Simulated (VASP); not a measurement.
# Gap, carriers and strain in GeI2 (P-3m1), part 4 of 11

Aim: the gap of GeI2, the masses at its band edges and their response to strain. The start is a cell from a database of measured crystal structures.

VASP 6.6.1, plane waves and PAW; the level of theory is named at each step.

So far, least gap on mesh and path (eV): step 3 (bands on a dense mesh, PBEsol) 1.80; step 5 (bands with spin-orbit coupling, PBEsol, spin-orbit coupling) 1.66.

The database entry behind the starting cell has ideal inner coordinates that were not refined, so it need not match the best structure at ambient conditions.

## 7. Dielectric tensor, Born charges and zone-centre modes

This step: PBEsol; plane waves and PAW (Ge_d, I) (VASP 6.6.1).

Perturbation theory gives the screening, the Born charges and the zone-centre modes; it wants a tight threshold.

Input file INCAR:

```
SYSTEM = GeI2
PREC = Accurate
ENCUT = 410
EDIFF = 1E-08
NELM = 100
ISMEAR = 0
SIGMA = 0.02
LREAL = .FALSE.
ALGO = Normal
GGA = PS
NBANDS = 20
LORBIT = 11
LWAVE = .FALSE.
LCHARG = .FALSE.
KPAR = 4
IBRION = 8
LEPSILON = .TRUE.
```

Input file POSCAR:

```
GeI2
1.0
    4.1300000360      0.0000000000      0.0000000000
   -2.0650000180      3.5766849490      0.0000000000
    0.0000000000      0.0000000000      6.7900000000
Ge I
1 2
Direct
    0.0000000000      0.0000000000      0.0000000000
    0.3333333330      0.6666666670      0.2583347488
    0.6666666670      0.3333333330      0.7416652512
```

Input file KPOINTS:

```
Automatic mesh
0
Gamma
12 12 6
0 0 0
```

PAW data sets: Ge_d and I (PBE family, release 64).

Started as:

```sh
$ mpirun -np 4 vasp_std
```

Output:

```text
[... set-up lines as in an earlier step ...]
 entering main loop
       N       E                     dE             d eps       ncg     rms          rms(c)
DAV:   1     0.191170066068E+03    0.19117E+03   -0.11350E+04  4700   0.183E+03
DAV:   2     0.160592267994E+02   -0.17511E+03   -0.16802E+03  4540   0.472E+02
DAV:   3    -0.845001807942E+01   -0.24509E+02   -0.24281E+02  4872   0.117E+02
DAV:   4    -0.942539756493E+01   -0.97538E+00   -0.97435E+00  4736   0.260E+01
DAV:   5    -0.945889084823E+01   -0.33493E-01   -0.33492E-01  5716   0.509E+00    0.536E+00
DAV:   6    -0.942379904202E+01    0.35092E-01   -0.99534E-02  4800   0.244E+00    0.347E+00
DAV:   7    -0.942366446017E+01    0.13458E-03   -0.52658E-02  4664   0.117E+00    0.280E-01
DAV:   8    -0.942270179127E+01    0.96267E-03   -0.63268E-03  4660   0.676E-01    0.237E-01
DAV:   9    -0.942281111226E+01   -0.10932E-03   -0.73995E-04  4568   0.158E-01    0.218E-02
DAV:  10    -0.942281118688E+01   -0.74616E-07   -0.36471E-05  4736   0.533E-02    0.140E-02
DAV:  11    -0.942281465306E+01   -0.34662E-05   -0.49047E-06  4568   0.141E-02    0.288E-03
DAV:  12    -0.942281479089E+01   -0.13784E-06   -0.23858E-07  5048   0.397E-03    0.717E-04
DAV:  13    -0.942281479230E+01   -0.14056E-08   -0.45149E-08  4604   0.187E-03
   1 F= -.94228148E+01 E0= -.94228148E+01  d E =-.376494E-17
 Linear response reoptimize wavefunctions to high precision
DAV:   1    -0.942281478804E+01    0.42587E-08   -0.53913E-09  4036   0.601E-04
DAV:   2    -0.942281478805E+01   -0.10004E-10   -0.23709E-10  2908   0.136E-04
 Linear response G [H, r] |phi>, progress :
  Direction:   1
       N       E                     dE             d eps       ncg     rms
RMM:   1    -0.555371302205E+02   -0.55537E+02    0.16347E+03  4510   0.674E+02
RMM:   2    -0.939627259936E+02   -0.38426E+02   -0.55822E+01  8241   0.368E+01
RMM:   3    -0.944677371314E+02   -0.50501E+00   -0.34801E+00  9084   0.947E+00
RMM:   4    -0.944933011273E+02   -0.25564E-01   -0.17560E-01  9393   0.209E+00
RMM:   5    -0.944935027021E+02   -0.20157E-03   -0.14292E-02  9394   0.516E-01
RMM:   6    -0.944933480410E+02    0.15466E-03    0.44864E-04  9415   0.135E-01
RMM:   7    -0.944932827934E+02    0.65248E-04    0.23008E-03  9504   0.422E-02
RMM:   8    -0.944932991319E+02   -0.16339E-04    0.35509E-03  9544   0.166E-02
RMM:   9    -0.944932081938E+02    0.90938E-04    0.53226E-03  9403   0.102E-02
RMM:  10    -0.944931909812E+02    0.17213E-04    0.48871E-03  9279   0.842E-03
RMM:  11    -0.944931181101E+02    0.72871E-04    0.56117E-03  9127   0.796E-03
RMM:  12    -0.944932507567E+02   -0.13265E-03    0.45777E-03  8974   0.781E-03
RMM:  13    -0.944931108929E+02    0.13986E-03    0.56846E-03  8866   0.778E-03
 Linear response G [H, r] |phi>, progress :
  Direction:   2
       N       E                     dE             d eps       ncg     rms
RMM:   1    -0.555783192453E+02   -0.55578E+02    0.16257E+03  4528   0.672E+02
RMM:   2    -0.897563740342E+02   -0.34178E+02   -0.55982E+01  8251   0.368E+01
RMM:   3    -0.902311506043E+02   -0.47478E+00   -0.31064E+00  9103   0.919E+00
RMM:   4    -0.902469966080E+02   -0.15846E-01   -0.17286E-01  9334   0.204E+00
RMM:   5    -0.902472476577E+02   -0.25105E-03   -0.13289E-02  9372   0.529E-01
RMM:   6    -0.902474118168E+02   -0.16416E-03   -0.17046E-03  9364   0.144E-01
RMM:   7    -0.902471877183E+02    0.22410E-03    0.15846E-03  9458   0.471E-02
RMM:   8    -0.902473428554E+02   -0.15514E-03    0.21746E-03  9534   0.186E-02
RMM:   9    -0.902473080917E+02    0.34764E-04    0.33565E-03  9451   0.104E-02
RMM:  10    -0.902472941093E+02    0.13982E-04    0.30843E-03  9239   0.821E-03
RMM:  11    -0.902472830622E+02    0.11047E-04    0.31079E-03  9033   0.771E-03
RMM:  12    -0.902473210897E+02   -0.38028E-04    0.23676E-03  8846   0.763E-03
RMM:  13    -0.902473031594E+02    0.17930E-04    0.24880E-03  8651   0.762E-03
 Linear response G [H, r] |phi>, progress :
  Direction:   3
       N       E                     dE             d eps       ncg     rms
RMM:   1    -0.558645514645E+02   -0.55865E+02    0.16657E+03  4565   0.679E+02
RMM:   2    -0.918759638130E+02   -0.36011E+02   -0.56498E+01  8215   0.371E+01
RMM:   3    -0.924082155392E+02   -0.53225E+00   -0.31529E+00  9202   0.925E+00
RMM:   4    -0.924200067653E+02   -0.11791E-01   -0.17891E-01  9281   0.206E+00
RMM:   5    -0.924200646507E+02   -0.57885E-04   -0.14297E-02  9432   0.547E-01
RMM:   6    -0.924200851310E+02   -0.20480E-04   -0.14228E-03  9315   0.147E-01
RMM:   7    -0.924200782217E+02    0.69093E-05    0.12052E-04  9295   0.475E-02
RMM:   8    -0.924200830635E+02   -0.48418E-05   -0.14325E-05  9034   0.176E-02
RMM:   9    -0.924200938563E+02   -0.10793E-04    0.30693E-04  8794   0.850E-03
RMM:  10    -0.924200787316E+02    0.15125E-04    0.38165E-04  8523   0.532E-03
RMM:  11    -0.924200791699E+02   -0.43828E-06    0.30575E-04  8380   0.443E-03
RMM:  12    -0.924200805348E+02   -0.13649E-05    0.32295E-04  8210   0.414E-03
RMM:  13    -0.924200766539E+02    0.38809E-05    0.37046E-04  8180   0.408E-03
RMM:  14    -0.924200830338E+02   -0.63799E-05    0.22334E-04  7954   0.400E-03
RMM:  15    -0.924200839603E+02   -0.92650E-06    0.33938E-04  7827   0.388E-03
 Linear response to external field (no local field effect), progress :
  Direction:   1
       N       E                     dE             d eps       ncg     rms          rms(c)
RMM:   1    -0.772524458252E+00   -0.77252E+00    0.55441E+00  4855   0.195E+01
RMM:   2    -0.277072243364E+01   -0.19982E+01   -0.45596E-01  8431   0.243E+00
RMM:   3    -0.278134379309E+01   -0.10621E-01   -0.20273E-02  8395   0.510E-01
RMM:   4    -0.278163298597E+01   -0.28919E-03   -0.12008E-03  8354   0.117E-01
RMM:   5    -0.278164788144E+01   -0.14895E-04   -0.12006E-04  8698   0.339E-02
RMM:   6    -0.278165012584E+01   -0.22444E-05   -0.13856E-05  8533   0.941E-03
RMM:   7    -0.278165032804E+01   -0.20220E-06   -0.15018E-06  8461   0.273E-03
RMM:   8    -0.278165035774E+01   -0.29700E-07   -0.45478E-07  8047   0.977E-04
RMM:   9    -0.278165036227E+01   -0.45329E-08   -0.29124E-07  7005   0.401E-04
RMM:  10    -0.278165036129E+01    0.98209E-09   -0.24472E-07  5284   0.216E-04
RMM:  11    -0.278165036294E+01   -0.16439E-08   -0.43121E-07  4293   0.172E-04
RMM:  12    -0.278165036205E+01    0.88307E-09   -0.91244E-08  3912   0.165E-04
 change of polarisation eV/A/(eV/A) component  1 :     5.563    -1.567     0.452
 dielectric tensor                  component  1 :    11.037    -2.828     0.816
 Linear response to external field (no local field effect), progress :
  Direction:   2
[...]
RMM:  11    -0.257820534823E+01   -0.27028E-05    0.85740E-07 21007   0.524E-04    0.119E-04
RMM:  12    -0.257820658252E+01   -0.12343E-05   -0.85838E-07 20628   0.306E-04    0.451E-05
RMM:  13    -0.257820530264E+01    0.12799E-05   -0.20275E-07 15951   0.165E-04    0.972E-06
 change of polarisation eV/A/(eV/A) component  2 :    -0.476     4.783     0.000
 dielectric tensor                  component  2 :    -0.858     9.629     0.000
 Linear response to external field, progress :
  Direction:   3
       N       E                     dE             d eps       ncg     rms          rms(c)
RMM:   1    -0.914544947952E+00   -0.91454E+00    0.31407E+00  4837   0.184E+01
RMM:   2    -0.233728861191E+01   -0.14227E+01   -0.40030E-01  8414   0.229E+00    0.331E+00
RMM:   3    -0.159598247726E+01    0.74131E+00   -0.59824E-01  7901   0.290E+00    0.188E+00
RMM:   4    -0.158148324416E+01    0.14499E-01   -0.12259E-01  8394   0.122E+00    0.128E+00
RMM:   5    -0.162422935517E+01   -0.42746E-01   -0.26144E-02  7970   0.668E-01    0.231E-01
RMM:   6    -0.162450643266E+01   -0.27708E-03   -0.12662E-03  8469   0.152E-01    0.938E-02
RMM:   7    -0.163341916853E+01   -0.89127E-02   -0.55474E-04  7696   0.132E-01    0.386E-02
RMM:   8    -0.163348576536E+01   -0.66597E-04   -0.51190E-06  8443   0.299E-02    0.241E-02
RMM:   9    -0.163385987241E+01   -0.37411E-03    0.10035E-05  8079   0.149E-02    0.317E-03
RMM:  10    -0.163390097546E+01   -0.41103E-04    0.10729E-05  8713   0.366E-03    0.165E-03
RMM:  11    -0.163390259004E+01   -0.16146E-05    0.25112E-06  8383   0.147E-03    0.150E-03
RMM:  12    -0.163391262553E+01   -0.10035E-04   -0.32996E-06  8502   0.596E-04    0.914E-05
RMM:  13    -0.163391258918E+01    0.36347E-07    0.71476E-06  8139   0.282E-04    0.597E-05
RMM:  14    -0.163391176214E+01    0.82704E-06    0.79776E-06  6450   0.190E-04    0.304E-05
RMM:  15    -0.163391205422E+01   -0.29208E-06    0.82186E-06  4051   0.165E-04    0.356E-06
 change of polarisation eV/A/(eV/A) component  3 :     0.343    -0.401     3.008
 dielectric tensor                  component  3 :     0.620    -0.724     6.428
 Linear response DOF=           4
 Linear response progress:
  Degree of freedom:   1/  4
       N       E                     dE             d eps       ncg     rms          rms(c)
RMM:   1    -0.190136495632E+00   -0.19014E+00    0.41068E+00 11106   0.421E+01
RMM:   2    -0.195177616450E+00   -0.50411E-02   -0.10405E-02 18161   0.673E-01    0.693E-02
RMM:   3    -0.194934896128E+00    0.24272E-03   -0.57311E-04 19036   0.186E-01    0.389E-02
RMM:   4    -0.194707818777E+00    0.22708E-03   -0.95383E-05 20089   0.783E-02    0.994E-03
RMM:   5    -0.194709559489E+00   -0.17407E-05   -0.10642E-05 20555   0.250E-02    0.185E-03
RMM:   6    -0.194722509499E+00   -0.12950E-04   -0.23183E-06 21157   0.957E-03    0.562E-04
RMM:   7    -0.194726921015E+00   -0.44115E-05   -0.50747E-07 21301   0.397E-03    0.236E-04
RMM:   8    -0.194726500711E+00    0.42030E-06   -0.21391E-07 20752   0.207E-03    0.122E-04
RMM:   9    -0.194727758750E+00   -0.12580E-05    0.21366E-07 21753   0.100E-03    0.399E-05
RMM:  10    -0.194728079197E+00   -0.32045E-06   -0.25363E-09 21556   0.552E-04    0.321E-05
RMM:  11    -0.194728547418E+00   -0.46822E-06    0.19256E-08 21328   0.325E-04    0.618E-06
RMM:  12    -0.194728381539E+00    0.16588E-06   -0.12662E-09 20908   0.208E-04    0.172E-05
RMM:  13    -0.194728488953E+00   -0.10741E-06    0.18350E-09 21520   0.137E-04    0.890E-06
RMM:  14    -0.194728555362E+00   -0.66409E-07    0.32153E-09 21544   0.976E-05    0.441E-06
RMM:  15    -0.194728605328E+00   -0.49966E-07    0.43184E-09 21479   0.734E-05    0.644E-07
RMM:  16    -0.194728625396E+00   -0.20068E-07    0.20087E-09 21716   0.575E-05    0.530E-07
RMM:  17    -0.194728620790E+00    0.46063E-08    0.44427E-09 18365   0.473E-05    0.502E-07
 first order change of Fermi-energy  -0.18303E-03
 force on displaced ion       1 direction 1 :  -1.559   0.000   0.000
 Born effective charge ion    1 direction 1 :   4.592   0.000   0.000
 Linear response progress:
  Degree of freedom:   2/  4
       N       E                     dE             d eps       ncg     rms          rms(c)
RMM:   1    -0.200054797992E+00   -0.20005E+00    0.40632E+00  4678   0.425E+01
RMM:   2    -0.203555460055E+00   -0.35007E-02   -0.98254E-03  7506   0.648E-01    0.125E-01
RMM:   3    -0.202855650155E+00    0.69981E-03   -0.90087E-04  7892   0.205E-01    0.896E-02
RMM:   4    -0.202746983309E+00    0.10867E-03   -0.11878E-04  8122   0.720E-02    0.511E-02
RMM:   5    -0.202762897134E+00   -0.15914E-04   -0.38847E-05  8188   0.352E-02    0.803E-03
RMM:   6    -0.202791184623E+00   -0.28287E-04   -0.39589E-06  8524   0.120E-02    0.282E-03
RMM:   7    -0.202806916636E+00   -0.15732E-04   -0.17067E-06  8336   0.511E-03    0.562E-04
RMM:   8    -0.202804244702E+00    0.26719E-05   -0.27263E-07  8523   0.239E-03    0.387E-04
RMM:   9    -0.202805999664E+00   -0.17550E-05   -0.44145E-07  8536   0.111E-03    0.126E-04
RMM:  10    -0.202806849649E+00   -0.84998E-06   -0.24497E-07  8721   0.513E-04    0.458E-05
RMM:  11    -0.202806989851E+00   -0.14020E-06   -0.82434E-08  8967   0.258E-04    0.283E-05
RMM:  12    -0.202807137327E+00   -0.14748E-06   -0.13190E-08  8828   0.139E-04    0.906E-06
RMM:  13    -0.202807128529E+00    0.87980E-08   -0.55992E-08  8885   0.856E-05    0.957E-06
 first order change of Fermi-energy   0.16866E-03
 force on displaced ion       1 direction 3 :   0.000  -0.000  -6.804
 Born effective charge ion    1 direction 3 :   0.000   0.000   1.718
 Linear response progress:
  Degree of freedom:   3/  4
       N       E                     dE             d eps       ncg     rms          rms(c)
RMM:   1    -0.780068110616E-01   -0.78007E-01    0.48802E-02 40226   0.107E+00
RMM:   2    -0.776260884275E-01    0.38072E-03   -0.24907E-03 32073   0.268E-01    0.418E-02
RMM:   3    -0.777146998552E-01   -0.88611E-04   -0.10860E-04 33969   0.588E-02    0.323E-02
RMM:   4    -0.777725522945E-01   -0.57852E-04   -0.10873E-05 34712   0.203E-02    0.131E-02
RMM:   5    -0.777998580282E-01   -0.27306E-04   -0.12791E-06 35395   0.706E-03    0.243E-03
RMM:   6    -0.777977554410E-01    0.21026E-05   -0.71945E-08 34361   0.178E-03    0.377E-04
RMM:   7    -0.777968378103E-01    0.91763E-06   -0.44190E-07 35998   0.474E-04    0.149E-04
RMM:   8    -0.777963343597E-01    0.50345E-06   -0.20744E-07 35580   0.197E-04    0.307E-05
RMM:   9    -0.777963842470E-01   -0.49887E-07   -0.21364E-07 37753   0.803E-05    0.192E-05
RMM:  10    -0.777963800500E-01    0.41970E-08    0.70234E-08 36131   0.505E-05    0.457E-06
 first order change of Fermi-energy  -0.32036E-04
 force on displaced ion       2 direction 1 :  -2.193  -0.000   0.000
 Born effective charge ion    2 direction 1 :  -2.297   0.000   0.000
 Linear response progress:
  Degree of freedom:   4/  4
       N       E                     dE             d eps       ncg     rms          rms(c)
RMM:   1    -0.100014247202E+00   -0.10001E+00    0.54587E-02  8974   0.112E+00
RMM:   2    -0.990843358767E-01    0.92991E-03   -0.28074E-03  7479   0.275E-01    0.770E-02
RMM:   3    -0.989623036191E-01    0.12203E-03   -0.21913E-04  7360   0.824E-02    0.563E-02
RMM:   4    -0.989376758813E-01    0.24628E-04   -0.94618E-06  8159   0.226E-02    0.304E-02
RMM:   5    -0.989181138697E-01    0.19562E-04   -0.28941E-06  7591   0.150E-02    0.623E-03
RMM:   6    -0.989135739093E-01    0.45400E-05    0.16092E-07  7717   0.409E-03    0.292E-03
RMM:   7    -0.989112519688E-01    0.23219E-05    0.97820E-08  7994   0.160E-03    0.518E-04
RMM:   8    -0.989121208274E-01   -0.86886E-06    0.82922E-08  7551   0.749E-04    0.269E-04
RMM:   9    -0.989122820166E-01   -0.16119E-06    0.32227E-08  7950   0.379E-04    0.543E-05
RMM:  10    -0.989122896650E-01   -0.76484E-08    0.17685E-08  7907   0.161E-04    0.341E-05
 first order change of Fermi-energy   0.23031E+00
 force on displaced ion       2 direction 3 :   0.000  -0.000  -4.278
 Born effective charge ion    2 direction 3 :   0.000   0.000  -0.859
 Born effective charges drift removed
 Linear response finished
```

Run time: 11 min. Hardware: 4 MPI ranks of Intel Xeon 6975P-C (Granite Rapids), shared host; peak memory 5.3 GiB; 42 min of CPU time.

(Continued in part 5 of 11.)

[Lines on the potential files, build, host, timing and source positions are cut from VASP's logs without a mark.]

[Logs are printed without paths, hosts, clocks, repeated set-up lines and the standing remarks that a program may print on its own settings, such as how far it seeks lower states.]

[Hosts, paths, dates, database ids (printed as entryN), source tags and the programs' standing remarks are cut or masked in the printed files.]

[In band tables of VASP the shares of atoms and orbitals are scaled to a sum of 1 inside the atoms' spheres.]

[Gaps and slopes under strain along one axis are those of the sampled path and mesh points; where strain splits equal valleys, another of them can be the edge.]
